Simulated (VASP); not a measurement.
# SrTl2Pd (Cmcm) in VASP: single point with r2SCAN

Aim: the single point of SrTl2Pd with r2SCAN.

All numbers are computed with VASP 6.6.1; they aren't measurements. Logs are shortened: lines on timing, memory, paths and dates and some standing lists are left out, and cuts for length are marked.

## (1) The cell of the first run

The structure is orthorhombic, space group Cmcm (No. 63). Conventional cell: a = 4.441 Å, b = 11.164 Å, c = 8.193 Å, α = 90.00°, β = 90.00°, γ = 90.00°. Within 4.5 Å of Sr (site symmetry m2m) lie 5 Pd at 3.16 to 4.44 Å and 10 Tl at 3.44 to 3.62 Å and 4 Sr at 4.34 to 4.44 Å. Tl (site symmetry m) has 3 Pd at 2.87 to 2.89 Å and 4 Tl at 3.26 to 3.37 Å and 5 Sr at 3.44 to 3.62 Å within 3.8 Å. Within 3.8 Å of Pd (site symmetry m2m) lie 6 Tl at 2.87 to 2.89 Å and 3 Sr at 3.16 to 3.29 Å.

## (2) Single point, r2SCAN

POSCAR

```
SrTl2Pd
1.0
    2.2204555800     -5.5819835300      0.0000000000
    2.2204555800      5.5819835300      0.0000000000
    0.0000000000      0.0000000000      8.1926644200
Sr Tl Pd
2 4 2
Direct
    0.5644043870      0.4355956130      0.7500000000
    0.4355956130      0.5644043870      0.2500000000
    0.8538506671      0.1461493329      0.5510368474
    0.1461493329      0.8538506671      0.0510368474
    0.1461493329      0.8538506671      0.4489631526
    0.8538506671      0.1461493329      0.9489631526
    0.7183304189      0.2816695811      0.2500000000
    0.2816695811      0.7183304189      0.7500000000
```

INCAR.step1

```
SYSTEM = SrTl2Pd
PREC     = Accurate       ! precision mode
ENCUT    = 520            ! plane-wave cutoff, eV
ISMEAR   = -1             ! smearing method
SIGMA    = 0.1            ! smearing width, eV
LREAL    = .FALSE.        ! projectors in reciprocal space
LASPH    = .TRUE.         ! aspherical terms in the spheres
NELM     = 60             ! most SCF steps
NBANDS   = 56             ! bands
GGA      = PE             ! functional
ALGO     = Normal         ! electronic algorithm
EDIFF    = 1E-4           ! SCF threshold, eV
LWAVE    = .TRUE.         ! write WAVECAR
LCHARG   = .FALSE.        ! write CHGCAR
KPAR     = 4
```

INCAR.step2

```
SYSTEM = SrTl2Pd
PREC     = Accurate       ! precision mode
ENCUT    = 520            ! plane-wave cutoff, eV
EDIFF    = 1E-6           ! SCF threshold, eV
ISMEAR   = -1             ! smearing method
SIGMA    = 0.1            ! smearing width, eV
LREAL    = .FALSE.        ! projectors in reciprocal space
LASPH    = .TRUE.         ! aspherical terms in the spheres
NELM     = 60             ! most SCF steps
ALGO     = Normal         ! electronic algorithm
ISIF     = 2              ! what is computed and relaxed
LWAVE    = .FALSE.        ! write WAVECAR
LCHARG   = .FALSE.        ! write CHGCAR
METAGGA  = R2SCAN         ! meta-GGA
LMIXTAU  = .TRUE.       
NBANDS   = 56             ! bands
ISTART   = 1            
KPAR     = 4
```

KPOINTS

```
Automatic mesh
0
G
  8 8 4
  0 0 0
```

Potentials or basis: VASP PAW PBE potentials, release 64 (Sr_sv, Tl_d, Pd).

Started as:

```bash
cat potpaw_PBE.64/Sr_sv/POTCAR potpaw_PBE.64/Tl_d/POTCAR potpaw_PBE.64/Pd/POTCAR > POTCAR
cp INCAR.step1 INCAR
mpirun -np 4 vasp_std > vasp.out
cp INCAR.step2 INCAR
mpirun -np 4 vasp_std > vasp.out
```

OUTCAR:

```text
SYSTEM = SrTl2Pd
   PREC = Accurate
   ENCUT = 520
   EDIFF = 1E-6
   ISMEAR = -1
   LREAL = .FALSE.
   LASPH = .TRUE.
   NELM = 60
   ISIF = 2
   METAGGA = R2SCAN
   ISTART = 1

 ion  position               nearest neighbor table
   1  0.564  0.436  0.750-   8 3.16   8 3.29   8 3.29   5 3.44   4 3.44   5 3.44   4 3.44   3 3.62
                             6 3.62   3 3.62   6 3.62   3 3.62   6 3.62   2 4.34   2 4.34
   2  0.436  0.564  0.250-   7 3.16   7 3.29   7 3.29   6 3.44   3 3.44   6 3.44   3 3.44   4 3.62
                             5 3.62   5 3.62   4 3.62   5 3.62   4 3.62   1 4.34   1 4.34
   3  0.854  0.146  0.551-   8 2.87   8 2.87   7 2.89   6 3.26   5 3.32   5 3.32   5 3.37   2 3.44
                             2 3.44   1 3.62   1 3.62   1 3.62
   4  0.146  0.854  0.051-   7 2.87   7 2.87   8 2.89   5 3.26   6 3.32   6 3.32   6 3.37   1 3.44
                             1 3.44   2 3.62   2 3.62   2 3.62
   5  0.146  0.854  0.449-   7 2.87   7 2.87   8 2.89   4 3.26   3 3.32   3 3.32   3 3.37   1 3.44
                             1 3.44   2 3.62   2 3.62   2 3.62
   6  0.854  0.146  0.949-   8 2.87   8 2.87   7 2.89   3 3.26   4 3.32   4 3.32   4 3.37   2 3.44
                             2 3.44   1 3.62   1 3.62   1 3.62
   7  0.718  0.282  0.250-   4 2.87   5 2.87   4 2.87   5 2.87   3 2.89   6 2.89   2 3.16   2 3.29
                             2 3.29
   8  0.282  0.718  0.750-   3 2.87   6 2.87   3 2.87   6 2.87   4 2.89   5 2.89   1 3.16   1 3.29
                             1 3.29

  LATTYP: Found a base centered orthorhombic cell.
 ALAT       =     4.4409111600
 B/A-ratio  =     2.5138911043
 C/A-ratio  =     1.8448161030

  Lattice vectors:

 A1 = (   2.2204555800,  -5.5819835300,   0.0000000000)
 A2 = (   2.2204555800,   5.5819835300,   0.0000000000)
 A3 = (   0.0000000000,   0.0000000000,   8.1926644200)

Analysis of symmetry for initial positions (statically):
=====================================================================
 Subroutine PRICEL returns:
 Original cell was already a primitive cell.

 Routine SETGRP: Setting up the symmetry group for a
 base centered orthorhombic supercell.

 Subroutine GETGRP returns: Found  8 space group operations
 (whereof  4 operations were pure point group operations)
 out of a pool of  8 trial point group operations.

The static configuration has the point symmetry C_2h.
 The point group associated with its full space group is D_2h.

Analysis of symmetry for dynamics (positions and initial velocities):
=====================================================================
 Subroutine PRICEL returns:
 Original cell was already a primitive cell.

 Routine SETGRP: Setting up the symmetry group for a
 base centered orthorhombic supercell.

 Subroutine GETGRP returns: Found  8 space group operations
 (whereof  4 operations were pure point group operations)
 out of a pool of  8 trial point group operations.

The dynamic configuration has the point symmetry C_2h.
 The point group associated with its full space group is D_2h.

 Subroutine INISYM returns: Found  8 space group operations
 (whereof  4 operations are pure point group operations),
 and found     1 'primitive' translations

----------------------------------------------------------------------------------------

                                     Primitive cell

  volume of cell :     203.0887

  direct lattice vectors                    reciprocal lattice vectors
     2.220455580 -5.581983530  0.000000000     0.225179015 -0.089573894  0.000000000
     2.220455580  5.581983530  0.000000000     0.225179015  0.089573894  0.000000000
     0.000000000  0.000000000  8.192664420     0.000000000  0.000000000  0.122060413

  length of vectors
     6.007409018  6.007409018  8.192664420     0.242340816  0.242340816  0.122060413

  position of ions in fractional coordinates (direct lattice)
     0.564404387  0.435595613  0.750000000
     0.435595613  0.564404387  0.250000000
     0.853850667  0.146149333  0.551036847
     0.146149333  0.853850667  0.051036847
     0.146149333  0.853850667  0.448963153
     0.853850667  0.146149333  0.948963153
     0.718330419  0.281669581  0.250000000
     0.281669581  0.718330419  0.750000000

  ion indices of the primitive-cell ions
   primitive index   ion index
                 1           1
                 2           2
                 3           3
                 4           4
                 5           5
                 6           6
                 7           7
                 8           8

----------------------------------------------------------------------------------------

 KPOINTS: Automatic mesh

Automatic generation of k-mesh.
 Grid dimensions read from file:
 generate k-points for:    8    8    4

 Generating k-lattice:

  Cartesian coordinates                     Fractional coordinates (reciprocal lattice)
     0.028147377 -0.011196737  0.000000000     0.125000000 -0.000000000  0.000000000
     0.028147377  0.011196737  0.000000000    -0.000000000  0.125000000  0.000000000
     0.000000000  0.000000000  0.030515103     0.000000000  0.000000000  0.250000000

  Length of vectors
     0.030292602  0.030292602  0.030515103

  Shift w.r.t. Gamma in fractional coordinates (k-lattice)
     0.000000000  0.000000000  0.000000000

 Subroutine IBZKPT returns following result:
 ===========================================

 Found     63 irreducible k-points:

 Following reciprocal coordinates:
            Coordinates               Weight
  0.000000  0.000000  0.000000      1.000000
  0.125000 -0.000000  0.000000      4.000000
  0.250000 -0.000000  0.000000      4.000000
  0.375000 -0.000000  0.000000      4.000000
  0.500000 -0.000000  0.000000      2.000000
  0.125000  0.125000  0.000000      2.000000
[... 16 lines left out ...]
  0.125000 -0.000000  0.250000      8.000000
  0.250000 -0.000000  0.250000      8.000000
 [... further k-points ...]
   k-points           NKPTS =     63   k-points in BZ     NKDIM =     63   number of bands    NBANDS=     56
   number of dos      NEDOS =    301   number of ions     NIONS =      8
   total plane-waves  NPLWV = 147456
   dimension x,y,z NGX =    48 NGY =   48 NGZ =   64
   dimension x,y,z NGXF=    96 NGYF=   96 NGZF=  128
   ions per type =               2   4   2
   NGX,Y,Z   is equivalent  to a cutoff of  13.28, 13.28, 12.99 a.u.
   NGXF,Y,Z  is equivalent  to a cutoff of  26.57, 26.57, 25.97 a.u.
 SYSTEM =  SrTl2Pd
   PREC   = accura    normal or accurate (medium, high low for compatibility)
   ISTART =      1    job   : 0-new  1-cont  2-samecut
   ICHARG =      0    charge: 1-file 2-atom 10-const
   ISPIN  =      1    spin polarized calculation?
   LNONCOLLINEAR =      F non collinear calculations
   LSORBIT =      F    spin-orbit coupling
   LASPH  =      T    aspherical Exc in radial PAW
   ENCUT  =  520.0 eV  38.22 Ry    6.18 a.u.  11.17 11.17 15.23*2*pi/ulx,y,z
   NELM   =     60;   NELMIN=  2; NELMDL=  0     # of ELM steps
   EDIFF  = 0.1E-05   stopping-criterion for ELM
   LREAL  =      F    real-space projection
   EDIFFG = 0.1E-04   stopping-criterion for IOM
   NSW    =      0    number of steps for IOM
   IBRION =     -1    ionic relax: 0-MD 1-quasi-New 2-CG
   NFREE  =      0    steps in history (QN), initial steepest desc. (CG)
   ISIF   =      2    stress and relaxation
   ISYM   =      2    0-nonsym 1-usesym 2-fastsym
   POTIM  = 0.5000    time-step for ionic-motion
   TEBEG  =    0.0;   TEEND  =   0.0 temperature during run
   PSTRESS=    0.0 pullay stress
   NELECT =      92.0000    total number of electrons
   NUPDOWN=      -1.0000    fix difference up-down
   EMIN   =  10.00;   EMAX   =-10.00  energy-range for DOS
   EFERMI =   0.00;   METHOD = LEGACY
   ISMEAR =    -1;   SIGMA  =   0.10  broadening in eV -4-tet -1-fermi 0-gaus
   EFERMI_NEDOS =   21; number of points for ismear=-14 and -15
   IALGO  =     38    algorithm
   IMIX   =      4    mixing-type and parameters
     AMIX     =   0.40;   BMIX     =  1.00
     AMIX_MAG =   1.60;   BMIX_MAG =  1.00
  volume/ion in A,a.u.               =      25.39       171.31
  Fermi-wavevector in a.u.,A,eV,Ry     =   1.257309  2.375970 21.508457  1.580827
  Thomas-Fermi vector in A             =   2.390975
   LORBIT       =      0    0 simple, 1 ext, 2 COOP (PROOUT), +10 PAW based schemes
   METAGGA = R2SCAN    functional components
   LHFCALC =     F    Hartree Fock is set to
   AEXX    =    0.0000 exact exchange contribution
   IVDW    =     0    specifies the selected vdW correction
   LEPSILON=     F    determine dielectric tensor
   LRPA    =     F    only Hartree local field effects (RPA)
 non-spin polarized calculation
  energy-cutoff  :      520.00
  volume of cell :      203.09
 maximum number of plane-waves:      5493
 NGX is ok and might be reduce to    48
   NGX = 23   NGY = 23   NGZ = 31

 number of electron      91.9999999 magnetization

 Free energy of the ion-electron system (eV)
  ---------------------------------------------------
  ext. energy  EPLUGINS =         0.00000000
  ---------------------------------------------------
  free energy    TOTEN  =      -292.80336739 eV

  energy without entropy =     -292.67719016  energy(sigma->0) =     -292.74027878

 E-fermi :   6.3989     XC(G=0): -11.0901

 val. band max:        6.3927662873   @ k =   0.2500   0.1250   0.5000
 cond. band min:       6.4046416937   @ k =   0.2500   0.1250   0.2500
 fundamental gap:      0.0118754064
 Fermi energy:         6.3988887732

 k-point     1 :       0.0000    0.0000    0.0000
  band No.  band energies     occupation
      1     -30.8456      2.00000
      2     -30.8414      2.00000
      3     -12.3943      2.00000
      4     -12.2970      2.00000
      5     -12.2423      2.00000
      6     -12.2418      2.00000
[... 48 lines left out ...]
     55      10.3366      0.00000
     56      10.6518      0.00000

 k-point     2 :       0.1250   -0.0000    0.0000
  band No.  band energies     occupation
      1     -30.8451      2.00000
      2     -30.8410      2.00000
      3     -12.3916      2.00000
      4     -12.2961      2.00000
      5     -12.2556      2.00000
      6     -12.2445      2.00000
[... 48 lines left out ...]
     55      10.9791      0.00000
     56      11.1953      0.00000

 k-point     3 :       0.2500   -0.0000    0.0000
  band No.  band energies     occupation
      1     -30.8440      2.00000
      2     -30.8399      2.00000
      3     -12.3852      2.00000
      4     -12.2939      2.00000
      5     -12.2882      2.00000
      6     -12.2729      2.00000
[... 1172 lines left out ...]
 k-point    23 :       0.1250   -0.0000    0.2500
  band No.  band energies     occupation
      1     -30.8445      2.00000
      2     -30.8416      2.00000
      3     -12.3789      2.00000
      4     -12.3123      2.00000
      5     -12.2538      2.00000
      6     -12.2459      2.00000
[... 48 lines left out ...]
     55      10.4777      0.00000
     56      10.9048      0.00000

 k-point    24 :       0.2500   -0.0000    0.2500
  band No.  band energies     occupation
      1     -30.8434      2.00000
      2     -30.8405      2.00000
      3     -12.3731      2.00000
      4     -12.3097      2.00000
      5     -12.2856      2.00000
      6     -12.2750      2.00000
[... 48 lines left out ...]
     55      10.6695      0.00000
     56      11.2856      0.00000

 [... further k-points ...]

------------------------ aborting loop because EDIFF is reached ----------------------------------------

  FORCE on cell =-STRESS in cart. coord.  units (eV):
  Direction    XX          YY          ZZ          XY          YZ          ZX
  --------------------------------------------------------------------------------------
  -------------------------------------------------------------------------------------
  Total        1.6028492      1.4181291      1.3822043      0.0000000      0.0000000      0.0000000
  in kB       12.6449599     11.1876934     10.9042803      0.0000000      0.0000000      0.0000000
  external PRESSURE =      11.5789779 kB  Pullay stress =       0.0000000 kB

 VOLUME and BASIS-vectors are now :
 -----------------------------------------------------------------------------
  energy-cutoff  :      520.00
  volume of cell :      203.09
      direct lattice vectors                 reciprocal lattice vectors
     2.220455580 -5.581983530  0.000000000     0.225179015 -0.089573894  0.000000000
     2.220455580  5.581983530  0.000000000     0.225179015  0.089573894  0.000000000
     0.000000000  0.000000000  8.192664420     0.000000000  0.000000000  0.122060413

 POSITION                                       TOTAL-FORCE (eV/Angst)
 -----------------------------------------------------------------------------------
      2.22046     -0.71901      6.14450         0.000000     -0.002762      0.000000
      2.22046      0.71901      2.04817         0.000000      0.002762     -0.000000
      2.22046     -3.95038      4.51446         0.000000     -0.006118     -0.003506
      2.22046      3.95038      0.41813         0.000000      0.006118     -0.003506
      2.22046      3.95038      3.67820         0.000000      0.006118      0.003506
      2.22046     -3.95038      7.77454         0.000000     -0.006118      0.003506
      2.22046     -2.43743      2.04817         0.000000     -0.003111      0.000000
      2.22046      2.43743      6.14450         0.000000      0.003111     -0.000000
 -----------------------------------------------------------------------------------
    total drift:                               -0.000000     -0.000000      0.000000

  FREE ENERGIE OF THE ION-ELECTRON SYSTEM (eV)
  ---------------------------------------------------
  free  energy   TOTEN  =      -292.8033673932 eV

  energy  without entropy=     -292.6771901649  energy(sigma->0) =     -292.74027878
```

Run time: 19 min. Hardware: 4 MPI ranks of Intel Xeon Platinum 8259CL at 2.50GHz (Skylake/Cascade Lake), shared host; peak memory 0.84 GiB.

What came out:

```
Free energy            : -292.8034 eV
Pressure               : 1.2 GPa
Largest force          : 0.007 eV/Å
Band gap on the k mesh : zero (bands 46 and 47 overlap by 2.54 eV)
```

Forces in eV/Å, atoms in the order of the input:
```
Sr   0.000 -0.003  0.000
Sr   0.000  0.003  0.000
Tl   0.000 -0.006 -0.004
Tl   0.000  0.006 -0.004
Tl   0.000  0.006  0.004
Tl   0.000 -0.006  0.004
Pd   0.000 -0.003  0.000
Pd   0.000  0.003  0.000
```

Caveat: the PAW data sets were made with another functional, which shifts forces and pressure a little; spin-orbit coupling is left out, which moves the levels of the heavy elements.
